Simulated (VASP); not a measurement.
# LuPt3 (Pm-3m) in VASP: single point with r2SCAN

Aim: the single point of LuPt3 with r2SCAN.

Program: VASP 6.6.1. These are calculated values, not measurements. Logs are shortened: lines on timing, memory, paths and dates and some standing lists are left out, and cuts for length are marked.

## Step 1: The cell of the first run

It takes space group Pm-3m (No. 221, cubic). Conventional cell: a = 4.133 Å, b = 4.133 Å, c = 4.133 Å, α = 90.00°, β = 90.00°, γ = 90.00°. Lu (site symmetry m-3m) has 12 Pt at 2.92 Å within 3.8 Å. Pt (site symmetry 4/mmm) has 4 Lu at 2.92 Å and 8 Pt at 2.92 Å within 3.8 Å.

## Step 2: Single point, r2SCAN

The input, POSCAR:

```
LuPt3
1.0
    4.1329281800      0.0000000000      0.0000000000
    0.0000000000      4.1329281800      0.0000000000
    0.0000000000      0.0000000000      4.1329281800
Lu Pt
1 3
Direct
    0.0000000000      0.0000000000      0.0000000000
    0.0000000000      0.5000000000      0.5000000000
    0.5000000000      0.0000000000      0.5000000000
    0.5000000000      0.5000000000      0.0000000000
```

The input, INCAR.step1:

```
SYSTEM = LuPt3
PREC     = Accurate       ! precision mode
ENCUT    = 520            ! plane-wave cutoff, eV
ISMEAR   = -1             ! smearing method
SIGMA    = 0.1            ! smearing width, eV
LREAL    = .False.        ! projectors in reciprocal space
LASPH    = .True.         ! aspherical terms in the spheres
NELM     = 60             ! most SCF steps
NBANDS   = 36             ! bands
GGA      = PE             ! functional
ALGO     = Normal         ! electronic algorithm
EDIFF    = 1E-4           ! SCF threshold, eV
LWAVE    = .True.         ! write WAVECAR
LCHARG   = .False.        ! write CHGCAR
```

The input, INCAR.step2:

```
SYSTEM = LuPt3
PREC     = Accurate       ! precision mode
ENCUT    = 520            ! plane-wave cutoff, eV
EDIFF    = 1E-6           ! SCF threshold, eV
ISMEAR   = -1             ! smearing method
SIGMA    = 0.1            ! smearing width, eV
LREAL    = .False.        ! projectors in reciprocal space
LASPH    = .True.         ! aspherical terms in the spheres
NELM     = 60             ! most SCF steps
ALGO     = Normal         ! electronic algorithm
ISIF     = 2              ! what is computed and relaxed
LWAVE    = .False.        ! write WAVECAR
LCHARG   = .True.         ! write CHGCAR
METAGGA  = R2SCAN         ! meta-GGA
LMIXTAU  = .True.       
LELF     = .True.         ! ELF
LVHAR    = .True.       
NBANDS   = 36             ! bands
ISTART   = 1
```

The input, KPOINTS:

```
regular mesh
0
Gamma
  8 8 8
  0 0 0
```

Potentials or basis: VASP PAW PBE potentials, release 64 (Lu, Pt).

The run is started by

```console
$ cat potpaw_PBE.64/Lu/POTCAR potpaw_PBE.64/Pt/POTCAR > POTCAR
$ cp INCAR.step1 INCAR
$ mpirun -np 1 vasp_std > vasp.out
$ cp INCAR.step2 INCAR
$ mpirun -np 1 vasp_std > vasp.out
```

OUTCAR:

```text
SYSTEM = LuPt3
   PREC = Accurate
   ENCUT = 520
   EDIFF = 1E-6
   ISMEAR = -1
   LREAL = .False.
   LASPH = .True.
   NELM = 60
   ISIF = 2
   METAGGA = R2SCAN
   ISTART = 1

 ion  position               nearest neighbor table
   1  0.000  0.000  0.000-   2 2.92   3 2.92   4 2.92   2 2.92   3 2.92   2 2.92   4 2.92   2 2.92
                             3 2.92   4 2.92   3 2.92   4 2.92
   2  0.000  0.500  0.500-   1 2.92   3 2.92   4 2.92   1 2.92   4 2.92   1 2.92   3 2.92   1 2.92
                             3 2.92   4 2.92   4 2.92   3 2.92
   3  0.500  0.000  0.500-   1 2.92   2 2.92   4 2.92   1 2.92   4 2.92   2 2.92   4 2.92   4 2.92
                             1 2.92   2 2.92   1 2.92   2 2.92
   4  0.500  0.500  0.000-   1 2.92   2 2.92   3 2.92   2 2.92   3 2.92   1 2.92   3 2.92   3 2.92
                             1 2.92   2 2.92   2 2.92   1 2.92

  LATTYP: Found a simple cubic cell.
 ALAT       =     4.1329281800

  Lattice vectors:

 A1 = (   4.1329281800,   0.0000000000,   0.0000000000)
 A2 = (   0.0000000000,   4.1329281800,   0.0000000000)
 A3 = (   0.0000000000,   0.0000000000,   4.1329281800)

Analysis of symmetry for initial positions (statically):
=====================================================================
 Subroutine PRICEL returns:
 Original cell was already a primitive cell.

 Routine SETGRP: Setting up the symmetry group for a
 simple cubic supercell.

 Subroutine GETGRP returns: Found 48 space group operations
 (whereof 48 operations were pure point group operations)
 out of a pool of 48 trial point group operations.

The static configuration has the point symmetry O_h .

Analysis of symmetry for dynamics (positions and initial velocities):
=====================================================================
 Subroutine PRICEL returns:
 Original cell was already a primitive cell.

 Routine SETGRP: Setting up the symmetry group for a
 simple cubic supercell.

 Subroutine GETGRP returns: Found 48 space group operations
 (whereof 48 operations were pure point group operations)
 out of a pool of 48 trial point group operations.

The dynamic configuration has the point symmetry O_h .

 Subroutine INISYM returns: Found 48 space group operations
 (whereof 48 operations are pure point group operations),
 and found     1 'primitive' translations

----------------------------------------------------------------------------------------

                                     Primitive cell

  volume of cell :      70.5949

  direct lattice vectors                    reciprocal lattice vectors
     4.132928180  0.000000000  0.000000000     0.241959201  0.000000000  0.000000000
     0.000000000  4.132928180  0.000000000     0.000000000  0.241959201  0.000000000
     0.000000000  0.000000000  4.132928180     0.000000000  0.000000000  0.241959201

  length of vectors
     4.132928180  4.132928180  4.132928180     0.241959201  0.241959201  0.241959201

  position of ions in fractional coordinates (direct lattice)
     0.000000000  0.000000000  0.000000000
     0.000000000  0.500000000  0.500000000
     0.500000000  0.000000000  0.500000000
     0.500000000  0.500000000  0.000000000

  ion indices of the primitive-cell ions
   primitive index   ion index
                 1           1
                 2           2
                 3           3
                 4           4

----------------------------------------------------------------------------------------

 KPOINTS: regular mesh

Automatic generation of k-mesh.
 Grid dimensions read from file:
 generate k-points for:    8    8    8

 Generating k-lattice:

  Cartesian coordinates                     Fractional coordinates (reciprocal lattice)
     0.030244900  0.000000000  0.000000000     0.125000000  0.000000000  0.000000000
     0.000000000  0.030244900  0.000000000     0.000000000  0.125000000  0.000000000
     0.000000000  0.000000000  0.030244900     0.000000000  0.000000000  0.125000000

  Length of vectors
     0.030244900  0.030244900  0.030244900

  Shift w.r.t. Gamma in fractional coordinates (k-lattice)
     0.000000000  0.000000000  0.000000000

 Subroutine IBZKPT returns following result:
 ===========================================

 Found     35 irreducible k-points:

 Following reciprocal coordinates:
            Coordinates               Weight
  0.000000  0.000000  0.000000      1.000000
  0.125000  0.000000  0.000000      6.000000
  0.250000  0.000000  0.000000      6.000000
  0.375000  0.000000  0.000000      6.000000
  0.500000  0.000000  0.000000      3.000000
  0.125000  0.125000  0.000000     12.000000
[... 16 lines left out ...]
  0.375000  0.375000  0.125000     24.000000
  0.500000  0.375000  0.125000     24.000000
 [... further k-points ...]
   k-points           NKPTS =     35   k-points in BZ     NKDIM =     35   number of bands    NBANDS=     36
   number of dos      NEDOS =    301   number of ions     NIONS =      4
   total plane-waves  NPLWV =  32768
   dimension x,y,z NGX =    32 NGY =   32 NGZ =   32
   dimension x,y,z NGXF=    64 NGYF=   64 NGZF=   64
   ions per type =               1   3
   NGX,Y,Z   is equivalent  to a cutoff of  12.87, 12.87, 12.87 a.u.
   NGXF,Y,Z  is equivalent  to a cutoff of  25.74, 25.74, 25.74 a.u.
 SYSTEM =  LuPt3
   PREC   = accura    normal or accurate (medium, high low for compatibility)
   ISTART =      1    job   : 0-new  1-cont  2-samecut
   ICHARG =      0    charge: 1-file 2-atom 10-const
   ISPIN  =      1    spin polarized calculation?
   LNONCOLLINEAR =      F non collinear calculations
   LSORBIT =      F    spin-orbit coupling
   LASPH  =      T    aspherical Exc in radial PAW
   ENCUT  =  520.0 eV  38.22 Ry    6.18 a.u.   7.68  7.68  7.68*2*pi/ulx,y,z
   NELM   =     60;   NELMIN=  2; NELMDL=  0     # of ELM steps
   EDIFF  = 0.1E-05   stopping-criterion for ELM
   LREAL  =      F    real-space projection
   EDIFFG = 0.1E-04   stopping-criterion for IOM
   NSW    =      0    number of steps for IOM
   IBRION =     -1    ionic relax: 0-MD 1-quasi-New 2-CG
   NFREE  =      0    steps in history (QN), initial steepest desc. (CG)
   ISIF   =      2    stress and relaxation
   ISYM   =      2    0-nonsym 1-usesym 2-fastsym
   POTIM  = 0.5000    time-step for ionic-motion
   TEBEG  =    0.0;   TEEND  =   0.0 temperature during run
   PSTRESS=    0.0 pullay stress
   NELECT =      55.0000    total number of electrons
   NUPDOWN=      -1.0000    fix difference up-down
   EMIN   =  10.00;   EMAX   =-10.00  energy-range for DOS
   EFERMI =   0.00;   METHOD = LEGACY
   ISMEAR =    -1;   SIGMA  =   0.10  broadening in eV -4-tet -1-fermi 0-gaus
   EFERMI_NEDOS =   21; number of points for ismear=-14 and -15
   IALGO  =     38    algorithm
   IMIX   =      4    mixing-type and parameters
     AMIX     =   0.40;   BMIX     =  1.00
     AMIX_MAG =   1.60;   BMIX_MAG =  1.00
  volume/ion in A,a.u.               =      17.65       119.10
  Fermi-wavevector in a.u.,A,eV,Ry     =   1.506392  2.846667 30.874551  2.269215
  Thomas-Fermi vector in A             =   2.617115
   LORBIT       =      0    0 simple, 1 ext, 2 COOP (PROOUT), +10 PAW based schemes
   METAGGA = R2SCAN    functional components
   LHFCALC =     F    Hartree Fock is set to
   AEXX    =    0.0000 exact exchange contribution
   IVDW    =     0    specifies the selected vdW correction
   LEPSILON=     F    determine dielectric tensor
   LRPA    =     F    only Hartree local field effects (RPA)
 non-spin polarized calculation
  energy-cutoff  :      520.00
  volume of cell :       70.59
 maximum number of plane-waves:      1935
 NGX is ok and might be reduce to    32
   NGX = 15   NGY = 15   NGZ = 15

 number of electron      54.9999999 magnetization

 Free energy of the ion-electron system (eV)
  ---------------------------------------------------
  ext. energy  EPLUGINS =         0.00000000
  ---------------------------------------------------
  free energy    TOTEN  =      -196.95555794 eV

  energy without entropy =     -196.85865221  energy(sigma->0) =     -196.90710508

 E-fermi :   7.4010     XC(G=0): -13.8259

 val. band max:        7.3731801776   @ k =   0.3750   0.3750   0.3750
 cond. band min:       7.4182498025   @ k =   0.2500   0.1250   0.0000
 fundamental gap:      0.0450696248
 Fermi energy:         7.4009915987

 k-point     1 :       0.0000    0.0000    0.0000
  band No.  band energies     occupation
      1     -49.5726      2.00000
      2     -19.6245      2.00000
      3     -19.6245      2.00000
      4     -19.6245      2.00000
      5      -1.2558      2.00000
      6       1.8228      2.00000
[... 28 lines left out ...]
     35      14.5383      0.00000
     36      17.8272      0.00000

 k-point     2 :       0.1250    0.0000    0.0000
  band No.  band energies     occupation
      1     -49.5724      2.00000
      2     -19.6353      2.00000
      3     -19.6257      2.00000
      4     -19.6257      2.00000
      5      -1.0516      2.00000
      6       1.8941      2.00000
[... 28 lines left out ...]
     35      14.4849      0.00000
     36      15.9970      0.00000

 k-point     3 :       0.2500    0.0000    0.0000
  band No.  band energies     occupation
      1     -49.5719      2.00000
      2     -19.6611      2.00000
      3     -19.6287      2.00000
      4     -19.6287      2.00000
      5      -0.4631      2.00000
      6       2.0404      2.00000
[... 28 lines left out ...]
     35      14.7387      0.00000
     36      14.7387      0.00000
[... 742 lines left out ...]
 k-point    23 :       0.3750    0.3750    0.1250
  band No.  band energies     occupation
      1     -49.5706      2.00000
      2     -19.6762      2.00000
      3     -19.6692      2.00000
      4     -19.6417      2.00000
      5       1.5658      2.00000
      6       2.5728      2.00000
[... 28 lines left out ...]
     35      14.7037      0.00000
     36      16.3583      0.00000

 k-point    24 :       0.5000    0.3750    0.1250
  band No.  band energies     occupation
      1     -49.5705      2.00000
      2     -19.6791      2.00000
      3     -19.6706      2.00000
      4     -19.6425      2.00000
      5       2.0073      2.00000
      6       2.2491      2.00000
[... 28 lines left out ...]
     35      14.5645      0.00000
     36      16.3507      0.00000

 [... further k-points ...]

------------------------ aborting loop because EDIFF is reached ----------------------------------------

  FORCE on cell =-STRESS in cart. coord.  units (eV):
  Direction    XX          YY          ZZ          XY          YZ          ZX
  --------------------------------------------------------------------------------------
  -------------------------------------------------------------------------------------
  Total       -4.1550566     -4.1550566     -4.1550566      0.0000000     -0.0000000      0.0000000
  in kB      -94.3004898    -94.3004898    -94.3004898      0.0000000     -0.0000000      0.0000000
  external PRESSURE =     -94.3004898 kB  Pullay stress =       0.0000000 kB

 VOLUME and BASIS-vectors are now :
 -----------------------------------------------------------------------------
  energy-cutoff  :      520.00
  volume of cell :       70.59
      direct lattice vectors                 reciprocal lattice vectors
     4.132928180  0.000000000  0.000000000     0.241959201  0.000000000  0.000000000
     0.000000000  4.132928180  0.000000000     0.000000000  0.241959201  0.000000000
     0.000000000  0.000000000  4.132928180     0.000000000  0.000000000  0.241959201

 POSITION                                       TOTAL-FORCE (eV/Angst)
 -----------------------------------------------------------------------------------
      0.00000      0.00000      0.00000         0.000000      0.000000      0.000000
      0.00000      2.06646      2.06646         0.000000      0.000000      0.000000
      2.06646      0.00000      2.06646         0.000000      0.000000      0.000000
      2.06646      2.06646      0.00000         0.000000      0.000000      0.000000
 -----------------------------------------------------------------------------------
    total drift:                                0.000000     -0.000000     -0.000000

  FREE ENERGIE OF THE ION-ELECTRON SYSTEM (eV)
  ---------------------------------------------------
  free  energy   TOTEN  =      -196.9555579373 eV

  energy  without entropy=     -196.8586522135  energy(sigma->0) =     -196.90710508
```

Wall time 5.8 min (1 thread of Intel Xeon Platinum 8375C at 2.90GHz (Ice Lake), shared host); peak memory 0.24 GiB.

Results:

```
Free energy            : -196.9556 eV
Pressure               : -9.4 GPa
Band gap on the k mesh : zero (an odd number of electrons rules out a gap without spin polarisation)
```

Levels at points of the mesh, in eV from the Fermi level:
```
           k point  band 25  band 26  band 27  band 28  band 29  band 30  band 31  band 32
(0.00, 0.00, 0.00)     0.35     0.35     0.35     2.75     2.75     2.75     4.23     4.23
(0.50, 0.00, 0.00)    -1.78    -1.78    -0.84     0.35     2.63     2.63     3.80     4.61
(0.50, 0.50, 0.00)    -2.13    -1.56    -1.44    -0.98     1.71     1.71     3.68     3.68
(0.50, 0.50, 0.50)    -0.06    -0.06     0.13     0.94     0.94     0.94     2.76     2.76
```

Caveat: the cell stands under tension; the PAW data sets were made with another functional, which shifts forces and pressure a little; spin-orbit coupling is left out, which moves the levels of the heavy elements.
